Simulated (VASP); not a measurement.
# ZrZn (Pm-3m) in VASP: a series of runs

ZrZn is run at these levels: r2SCAN; tasks: relaxation of the atoms.

All numbers are computed with VASP 6.6.1; they aren't measurements. Logs are shortened: lines on timing, memory, paths and dates and some standing lists are left out, and cuts for length are marked.

### 1 The cell of the first run

It takes space group Pm-3m (No. 221, cubic). The conventional cell has a = 3.256 Å, b = 3.256 Å, c = 3.256 Å, α = 90.00°, β = 90.00°, γ = 90.00°. Within 3.7 Å of Zr (site symmetry m-3m) lie 8 Zn at 2.82 Å and 6 Zr at 3.26 Å. Within 3.7 Å of Zn (site symmetry m-3m) lie 8 Zr at 2.82 Å and 6 Zn at 3.26 Å.

### 2 Relaxation of the atoms, r2SCAN

The input, POSCAR:

```
ZrZn
1.0
    3.2560693200      0.0000000000      0.0000000000
    0.0000000000      3.2560693200      0.0000000000
    0.0000000000      0.0000000000      3.2560693200
Zr Zn
1 1
Direct
    0.5000000000      0.5000000000      0.5000000000
    0.0000000000      0.0000000000      0.0000000000
```

The input, INCAR.step1:

```
SYSTEM = ZrZn
PREC = Accurate
ENCUT = 520
ISMEAR = -1
SIGMA = 0.1
LREAL = .FALSE.
LASPH = .TRUE.
NELM = 100
GGA = PE
ALGO = Normal
EDIFF = 1E-4
LWAVE = .TRUE.
LCHARG = .FALSE.
```

The input, INCAR.step2:

```
SYSTEM = ZrZn
PREC = Accurate
ENCUT = 520
EDIFF = 1E-6
ISMEAR = -1
SIGMA = 0.1
LREAL = .FALSE.
LASPH = .TRUE.
NELM = 100
ALGO = Normal
ISIF = 2
LWAVE = .FALSE.
LCHARG = .FALSE.
METAGGA = R2SCAN
LMIXTAU = .TRUE.
IBRION = 2
NSW = 50
EDIFFG = -0.01
ISTART = 1
```

The input, KPOINTS:

```
Automatic mesh
0
G
  10 10 10
  0 0 0
```

Potentials or basis: VASP PAW PBE potentials, release 64 (Zr_sv, Zn).

Launch:

```bash
$ cat potpaw_PBE.64/Zr_sv/POTCAR potpaw_PBE.64/Zn/POTCAR > POTCAR
$ cp INCAR.step1 INCAR
$ mpirun -np 1 vasp_std > vasp.out
$ cp INCAR.step2 INCAR
$ mpirun -np 1 vasp_std > vasp.out
```

OUTCAR:

```text
SYSTEM = ZrZn
   PREC = Accurate
   ENCUT = 520
   EDIFF = 1E-6
   ISMEAR = -1
   LREAL = .FALSE.
   LASPH = .TRUE.
   NELM = 100
   ISIF = 2
   METAGGA = R2SCAN
   IBRION = 2
   NSW = 50
   EDIFFG = -0.01
   ISTART = 1

 ion  position               nearest neighbor table
   1  0.500  0.500  0.500-   2 2.82   2 2.82   2 2.82   2 2.82   2 2.82   2 2.82   2 2.82   2 2.82

   2  0.000  0.000  0.000-   1 2.82   1 2.82   1 2.82   1 2.82   1 2.82   1 2.82   1 2.82   1 2.82

  LATTYP: Found a simple cubic cell.
 ALAT       =     3.2560693200

  Lattice vectors:

 A1 = (   3.2560693200,   0.0000000000,   0.0000000000)
 A2 = (   0.0000000000,   3.2560693200,   0.0000000000)
 A3 = (   0.0000000000,   0.0000000000,   3.2560693200)

Analysis of symmetry for initial positions (statically):
=====================================================================
 Subroutine PRICEL returns:
 Original cell was already a primitive cell.

 Routine SETGRP: Setting up the symmetry group for a
 simple cubic supercell.

 Subroutine GETGRP returns: Found 48 space group operations
 (whereof 48 operations were pure point group operations)
 out of a pool of 48 trial point group operations.

The static configuration has the point symmetry O_h .

Analysis of symmetry for dynamics (positions and initial velocities):
=====================================================================
 Subroutine PRICEL returns:
 Original cell was already a primitive cell.

 Routine SETGRP: Setting up the symmetry group for a
 simple cubic supercell.

 Subroutine GETGRP returns: Found 48 space group operations
 (whereof 48 operations were pure point group operations)
 out of a pool of 48 trial point group operations.

The dynamic configuration has the point symmetry O_h .

 Subroutine INISYM returns: Found 48 space group operations
 (whereof 48 operations are pure point group operations),
 and found     1 'primitive' translations

----------------------------------------------------------------------------------------

                                     Primitive cell

  volume of cell :      34.5208

  direct lattice vectors                    reciprocal lattice vectors
     3.256069320  0.000000000  0.000000000     0.307118769  0.000000000  0.000000000
     0.000000000  3.256069320  0.000000000     0.000000000  0.307118769  0.000000000
     0.000000000  0.000000000  3.256069320     0.000000000  0.000000000  0.307118769

  length of vectors
     3.256069320  3.256069320  3.256069320     0.307118769  0.307118769  0.307118769

  position of ions in fractional coordinates (direct lattice)
     0.500000000  0.500000000  0.500000000
     0.000000000  0.000000000  0.000000000

  ion indices of the primitive-cell ions
   primitive index   ion index
                 1           1
                 2           2

----------------------------------------------------------------------------------------

 KPOINTS: Automatic mesh

Automatic generation of k-mesh.
 Grid dimensions read from file:
 generate k-points for:   10   10   10

 Generating k-lattice:

  Cartesian coordinates                     Fractional coordinates (reciprocal lattice)
     0.030711877  0.000000000  0.000000000     0.100000000  0.000000000  0.000000000
     0.000000000  0.030711877  0.000000000     0.000000000  0.100000000  0.000000000
     0.000000000  0.000000000  0.030711877     0.000000000  0.000000000  0.100000000

  Length of vectors
     0.030711877  0.030711877  0.030711877

  Shift w.r.t. Gamma in fractional coordinates (k-lattice)
     0.000000000  0.000000000  0.000000000

 Subroutine IBZKPT returns following result:
 ===========================================

 Found     56 irreducible k-points:

 Following reciprocal coordinates:
            Coordinates               Weight
  0.000000  0.000000  0.000000      1.000000
  0.100000  0.000000  0.000000      6.000000
  0.200000  0.000000  0.000000      6.000000
  0.300000  0.000000  0.000000      6.000000
  0.400000  0.000000  0.000000      6.000000
  0.500000  0.000000  0.000000      3.000000
[... 16 lines left out ...]
  0.200000  0.100000  0.100000     24.000000
  0.300000  0.100000  0.100000     24.000000
 [... further k-points ...]
   k-points           NKPTS =     56   k-points in BZ     NKDIM =     56   number of bands    NBANDS=     16
   number of dos      NEDOS =    301   number of ions     NIONS =      2
   total plane-waves  NPLWV =  13824
   dimension x,y,z NGX =    24 NGY =   24 NGZ =   24
   dimension x,y,z NGXF=    48 NGYF=   48 NGZF=   48
   ions per type =               1   1
   NGX,Y,Z   is equivalent  to a cutoff of  12.25, 12.25, 12.25 a.u.
   NGXF,Y,Z  is equivalent  to a cutoff of  24.51, 24.51, 24.51 a.u.
 SYSTEM =  ZrZn
   PREC   = accura    normal or accurate (medium, high low for compatibility)
   ISTART =      1    job   : 0-new  1-cont  2-samecut
   ICHARG =      0    charge: 1-file 2-atom 10-const
   ISPIN  =      1    spin polarized calculation?
   LNONCOLLINEAR =      F non collinear calculations
   LSORBIT =      F    spin-orbit coupling
   LASPH  =      T    aspherical Exc in radial PAW
   ENCUT  =  520.0 eV  38.22 Ry    6.18 a.u.   6.05  6.05  6.05*2*pi/ulx,y,z
   NELM   =    100;   NELMIN=  2; NELMDL=  0     # of ELM steps
   EDIFF  = 0.1E-05   stopping-criterion for ELM
   LREAL  =      F    real-space projection
   EDIFFG = -.1E-01   stopping-criterion for IOM
   NSW    =     50    number of steps for IOM
   IBRION =      2    ionic relax: 0-MD 1-quasi-New 2-CG
   NFREE  =      1    steps in history (QN), initial steepest desc. (CG)
   ISIF   =      2    stress and relaxation
   ISYM   =      2    0-nonsym 1-usesym 2-fastsym
   POTIM  = 0.5000    time-step for ionic-motion
   TEBEG  =    0.0;   TEEND  =   0.0 temperature during run
   PSTRESS=    0.0 pullay stress
   NELECT =      24.0000    total number of electrons
   NUPDOWN=      -1.0000    fix difference up-down
   EMIN   =  10.00;   EMAX   =-10.00  energy-range for DOS
   EFERMI =   0.00;   METHOD = LEGACY
   ISMEAR =    -1;   SIGMA  =   0.10  broadening in eV -4-tet -1-fermi 0-gaus
   EFERMI_NEDOS =   21; number of points for ismear=-14 and -15
   IALGO  =     38    algorithm
   IMIX   =      4    mixing-type and parameters
     AMIX     =   0.40;   BMIX     =  1.00
     AMIX_MAG =   1.60;   BMIX_MAG =  1.00
  volume/ion in A,a.u.               =      17.26       116.48
  Fermi-wavevector in a.u.,A,eV,Ry     =   1.450279  2.740630 28.617265  2.103310
  Thomas-Fermi vector in A             =   2.567909
   LORBIT       =      0    0 simple, 1 ext, 2 COOP (PROOUT), +10 PAW based schemes
   METAGGA = R2SCAN    functional components
   LHFCALC =     F    Hartree Fock is set to
   AEXX    =    0.0000 exact exchange contribution
   IVDW    =     0    specifies the selected vdW correction
   LEPSILON=     F    determine dielectric tensor
   LRPA    =     F    only Hartree local field effects (RPA)
 conjugate gradient relaxation of ions
 non-spin polarized calculation
  energy-cutoff  :      520.00
  volume of cell :       34.52
 maximum number of plane-waves:       952
   NGX = 13   NGY = 13   NGZ = 13

 number of electron      24.0000003 magnetization

 Free energy of the ion-electron system (eV)
  ---------------------------------------------------
  ext. energy  EPLUGINS =         0.00000000
  ---------------------------------------------------
  free energy    TOTEN  =       -32.26062338 eV

  energy without entropy =      -32.24052852  energy(sigma->0) =      -32.25057595

 E-fermi :   7.4670     XC(G=0): -12.8579

 val. band max:        7.3866859681   @ k =   0.5000   0.2000   0.1000
 cond. band min:       7.4934621823   @ k =   0.5000   0.2000   0.1000
 fundamental gap:      0.1067762141
 Fermi energy:         7.4670184441

 k-point     1 :       0.0000    0.0000    0.0000
  band No.  band energies     occupation
      1     -42.9722      2.00000
      2     -20.1091      2.00000
      3     -20.1091      2.00000
      4     -20.1091      2.00000
      5      -1.1682      2.00000
      6      -0.3844      2.00000
[... 8 lines left out ...]
     15      11.5564      0.00000
     16      13.5653      0.00000

 k-point     2 :       0.1000    0.0000    0.0000
  band No.  band energies     occupation
      1     -42.9679      2.00000
      2     -20.1617      2.00000
      3     -20.1049      2.00000
      4     -20.1049      2.00000
      5      -0.9773      2.00000
      6      -0.3674      2.00000
[... 8 lines left out ...]
     15      11.5631      0.00000
     16      12.9774      0.00000

 k-point     3 :       0.2000    0.0000    0.0000
  band No.  band energies     occupation
      1     -42.9565      2.00000
      2     -20.2970      2.00000
      3     -20.0938      2.00000
      4     -20.0938      2.00000
      5      -0.4537      2.00000
      6      -0.3225      2.00000
[... 8 lines left out ...]
     15      11.5807      0.00000
     16      12.1074      0.00000

 k-point     4 :       0.3000    0.0000    0.0000
  band No.  band energies     occupation
      1     -42.9425      2.00000
      2     -20.4600      2.00000
      3     -20.0800      2.00000
      4     -20.0800      2.00000
      5      -0.2664      2.00000
      6      -0.1743      2.00000
[... 8 lines left out ...]
     15      11.6028      0.00000
     16      12.0519      0.00000

 k-point     5 :       0.4000    0.0000    0.0000
  band No.  band energies     occupation
      1     -42.9311      2.00000
      2     -20.5886      2.00000
      3     -20.0689      2.00000
      4     -20.0689      2.00000
      5      -0.2206      2.00000
      6      -0.0804      2.00000
[... 8 lines left out ...]
     15      11.6211      0.00000
     16      12.7878      0.00000

 k-point     6 :       0.5000    0.0000    0.0000
  band No.  band energies     occupation
      1     -42.9267      2.00000
      2     -20.6371      2.00000
      3     -20.0646      2.00000
      4     -20.0646      2.00000
      5      -0.2030      2.00000
      6      -0.0474      2.00000
[... 8 lines left out ...]
     15      11.6282      0.00000
     16      13.3096      0.00000

 k-point     7 :       0.1000    0.1000    0.0000
  band No.  band energies     occupation
      1     -42.9636      2.00000
      2     -20.1612      2.00000
      3     -20.1529      2.00000
      4     -20.1006      2.00000
      5      -0.7958      2.00000
      6      -0.3408      2.00000
[... 8 lines left out ...]
     15      11.3565      0.00000
     16      13.4060      0.00000

 k-point     8 :       0.2000    0.1000    0.0000
  band No.  band energies     occupation
      1     -42.9523      2.00000
      2     -20.2916      2.00000
      3     -20.1445      2.00000
      4     -20.0894      2.00000
      5      -0.3484      2.00000
      6      -0.2854      2.00000
[... 8 lines left out ...]
     15      11.2988      0.00000
     16      12.6225      0.00000

 k-point     9 :       0.3000    0.1000    0.0000
  band No.  band energies     occupation
      1     -42.9383      2.00000
      2     -20.4532      2.00000
      3     -20.1296      2.00000
      4     -20.0755      2.00000
      5      -0.2515      2.00000
      6      -0.1480      2.00000
[... 8 lines left out ...]
     15      11.3429      0.00000
     16      12.3169      0.00000
[... 172 lines left out ...]
 k-point    19 :       0.4000    0.4000    0.0000
  band No.  band energies     occupation
      1     -42.8918      2.00000
      2     -20.5181      2.00000
      3     -20.5104      2.00000
      4     -20.0251      2.00000
      5      -0.3020      2.00000
      6      -0.2780      2.00000
[... 8 lines left out ...]
     15      10.0489      0.00000
     16      12.8035      0.00000

 k-point    20 :       0.5000    0.4000    0.0000
  band No.  band energies     occupation
      1     -42.8877      2.00000
      2     -20.5595      2.00000
      3     -20.5063      2.00000
      4     -20.0205      2.00000
      5      -0.3129      2.00000
      6      -0.3086      2.00000
[... 8 lines left out ...]
     15      10.0516      0.00000
     16      12.8842      0.00000

 k-point    21 :       0.5000    0.5000    0.0000
  band No.  band energies     occupation
      1     -42.8835      2.00000
      2     -20.5512      2.00000
      3     -20.5512      2.00000
      4     -20.0158      2.00000
      5      -0.3412      2.00000
      6      -0.3308      2.00000
[... 8 lines left out ...]
     15       9.9263      0.00000
     16      12.9352      0.00000

 k-point    22 :       0.1000    0.1000    0.1000
  band No.  band energies     occupation
      1     -42.9593      2.00000
      2     -20.1602      2.00000
      3     -20.1484      2.00000
      4     -20.1484      2.00000
      5      -0.6224      2.00000
      6      -0.3038      2.00000
[... 8 lines left out ...]
     15      10.6593      0.00000
     16      14.2225      0.00000

 k-point    23 :       0.2000    0.1000    0.1000
  band No.  band energies     occupation
      1     -42.9481      2.00000
      2     -20.2862      2.00000
      3     -20.1429      2.00000
      4     -20.1368      2.00000
      5      -0.2681      2.00000
      6      -0.2530      2.00000
[... 8 lines left out ...]
     15      10.7777      0.00000
     16      13.2481      0.00000

 k-point    24 :       0.3000    0.1000    0.1000
  band No.  band energies     occupation
      1     -42.9341      2.00000
      2     -20.4466      2.00000
      3     -20.1274      2.00000
      4     -20.1224      2.00000
      5      -0.2238      2.00000
      6      -0.1322      2.00000
[... 8 lines left out ...]
     15      10.9570      0.00000
     16      12.7095      0.00000

 [... further k-points ...]

------------------------ aborting loop because EDIFF is reached ----------------------------------------

  FORCE on cell =-STRESS in cart. coord.  units (eV):
  Direction    XX          YY          ZZ          XY          YZ          ZX
  --------------------------------------------------------------------------------------
  -------------------------------------------------------------------------------------
  Total        1.7777517      1.7777517      1.7777517      0.0000000      0.0000000     -0.0000000
  in kB       82.5088923     82.5088923     82.5088923      0.0000000      0.0000000     -0.0000000
  external PRESSURE =      82.5088923 kB  Pullay stress =       0.0000000 kB

 VOLUME and BASIS-vectors are now :
 -----------------------------------------------------------------------------
  energy-cutoff  :      520.00
  volume of cell :       34.52
      direct lattice vectors                 reciprocal lattice vectors
     3.256069320  0.000000000  0.000000000     0.307118769  0.000000000  0.000000000
     0.000000000  3.256069320  0.000000000     0.000000000  0.307118769  0.000000000
     0.000000000  0.000000000  3.256069320     0.000000000  0.000000000  0.307118769

 POSITION                                       TOTAL-FORCE (eV/Angst)
 -----------------------------------------------------------------------------------
      1.62803      1.62803      1.62803         0.000000      0.000000      0.000000
      0.00000      0.00000      0.00000         0.000000      0.000000      0.000000
 -----------------------------------------------------------------------------------
    total drift:                                0.000000      0.000000     -0.000000

  FREE ENERGIE OF THE ION-ELECTRON SYSTEM (eV)
  ---------------------------------------------------
  free  energy   TOTEN  =       -32.2606233822 eV

  energy  without entropy=      -32.2405285232  energy(sigma->0) =      -32.25057595

 reached required accuracy - stopping structural energy minimisation
```

Run time: 26 s. Hardware: 1 thread of Intel Xeon 6975P-C (Granite Rapids), shared host; peak memory 0.16 GiB.

Results:

```
Free energy             : -32.2606 eV
Pressure after relaxing : 8.3 GPa
Band gap on the k mesh  : zero (bands 12 and 13 overlap by 0.42 eV)
```

Final structure:
```
Zr Zn
1.0
     3.25607    0.00000    0.00000
     0.00000    3.25607    0.00000
     0.00000    0.00000    3.25607
Zr Zn
1 1
Direct
  0.50000 0.50000 0.50000
  0.00000 0.00000 0.00000
```

Caveat: the relaxation stopped at its first step, so nothing moved; the PAW data sets were made with another functional, which shifts forces and pressure a little.

### 3 Relaxation of the atoms, r2SCAN

This run uses another cell than the first one, of 17.63 Å³/atom.

The input, POSCAR:

```
ZrZn
1.0
    3.2790001400      0.0000000000      0.0000000000
    0.0000000000      3.2790001400      0.0000000000
    0.0000000000      0.0000000000      3.2790001400
Zr Zn
1 1
Direct
    0.5000000000      0.5000000000      0.5000000000
    0.0000000000      0.0000000000      0.0000000000
```

The input, INCAR.step1:

```
PREC = Accurate ; ENCUT = 520
ISMEAR = -1 ; SIGMA = 0.1
LREAL = False ; LASPH = True
NELM = 60 ; GGA = PE
ALGO = Normal ; EDIFF = 1E-4
LWAVE = True ; LCHARG = False
```

The input, INCAR.step2:

```
PREC = Accurate ; ENCUT = 520
EDIFF = 1E-6 ; ISMEAR = -1
SIGMA = 0.1 ; LREAL = False
LASPH = True ; NELM = 60
ALGO = Normal ; ISIF = 2
LWAVE = False ; LCHARG = False
METAGGA = R2SCAN ; LMIXTAU = True
IBRION = 2 ; NSW = 50
EDIFFG = -0.01 ; ISTART = 1
```

The input, KPOINTS:

```
regular mesh
0
Gamma
  10 10 10
```

Potentials or basis: VASP PAW PBE potentials, release 64 (Zr_sv, Zn).

Launch:

```bash
$ cat potpaw_PBE.64/Zr_sv/POTCAR potpaw_PBE.64/Zn/POTCAR > POTCAR
$ cp INCAR.step1 INCAR
$ mpirun -np 1 vasp_std > vasp.out
$ cp INCAR.step2 INCAR
$ mpirun -np 1 vasp_std > vasp.out
```

Run time: 26 s. Hardware: 1 thread of Intel Xeon 6975P-C (Granite Rapids), shared host; peak memory 0.16 GiB.

The run converged. Its results:

```
Free energy             : -32.2914 eV
Pressure after relaxing : 5.3 GPa
Band gap on the k mesh  : zero (bands 12 and 13 overlap by 0.43 eV)
```

Final structure:
```cif
data_structure
_symmetry_space_group_name_H-M 'P 1'
_symmetry_Int_Tables_number 1
_cell_length_a 3.2790
_cell_length_b 3.2790
_cell_length_c 3.2790
_cell_angle_alpha 90.000
_cell_angle_beta 90.000
_cell_angle_gamma 90.000
_cell_volume 35.26
loop_
_atom_site_label
_atom_site_type_symbol
_atom_site_fract_x
_atom_site_fract_y
_atom_site_fract_z
_atom_site_occupancy
Zr1 Zr 0.50000 0.50000 0.50000 1
Zn1 Zn 0.00000 0.00000 0.00000 1
```

Levels at points of the mesh, in eV from the Fermi level:
```csv
k point,band 9,band 10,band 11,band 12,band 13,band 14,band 15,band 16
"(0.00, 0.00, 0.00)",-7.34,-7.34,-1.02,-1.02,3.99,3.99,3.99,6.00
"(0.50, 0.00, 0.00)",-7.30,-4.53,-4.45,-0.70,0.90,0.90,4.07,5.69
"(0.50, 0.50, 0.00)",-7.13,-4.65,-0.41,-0.41,-0.41,2.41,2.41,5.33
"(0.50, 0.50, 0.50)",-7.12,-3.02,-3.02,-3.02,0.70,5.48,5.48,6.35
```

Caveat: the relaxation stopped at its first step, so nothing moved; the PAW data sets were made with another functional, which shifts forces and pressure a little.

The gap in the log of VASP goes by the Fermi energy; the results here count the filled bands.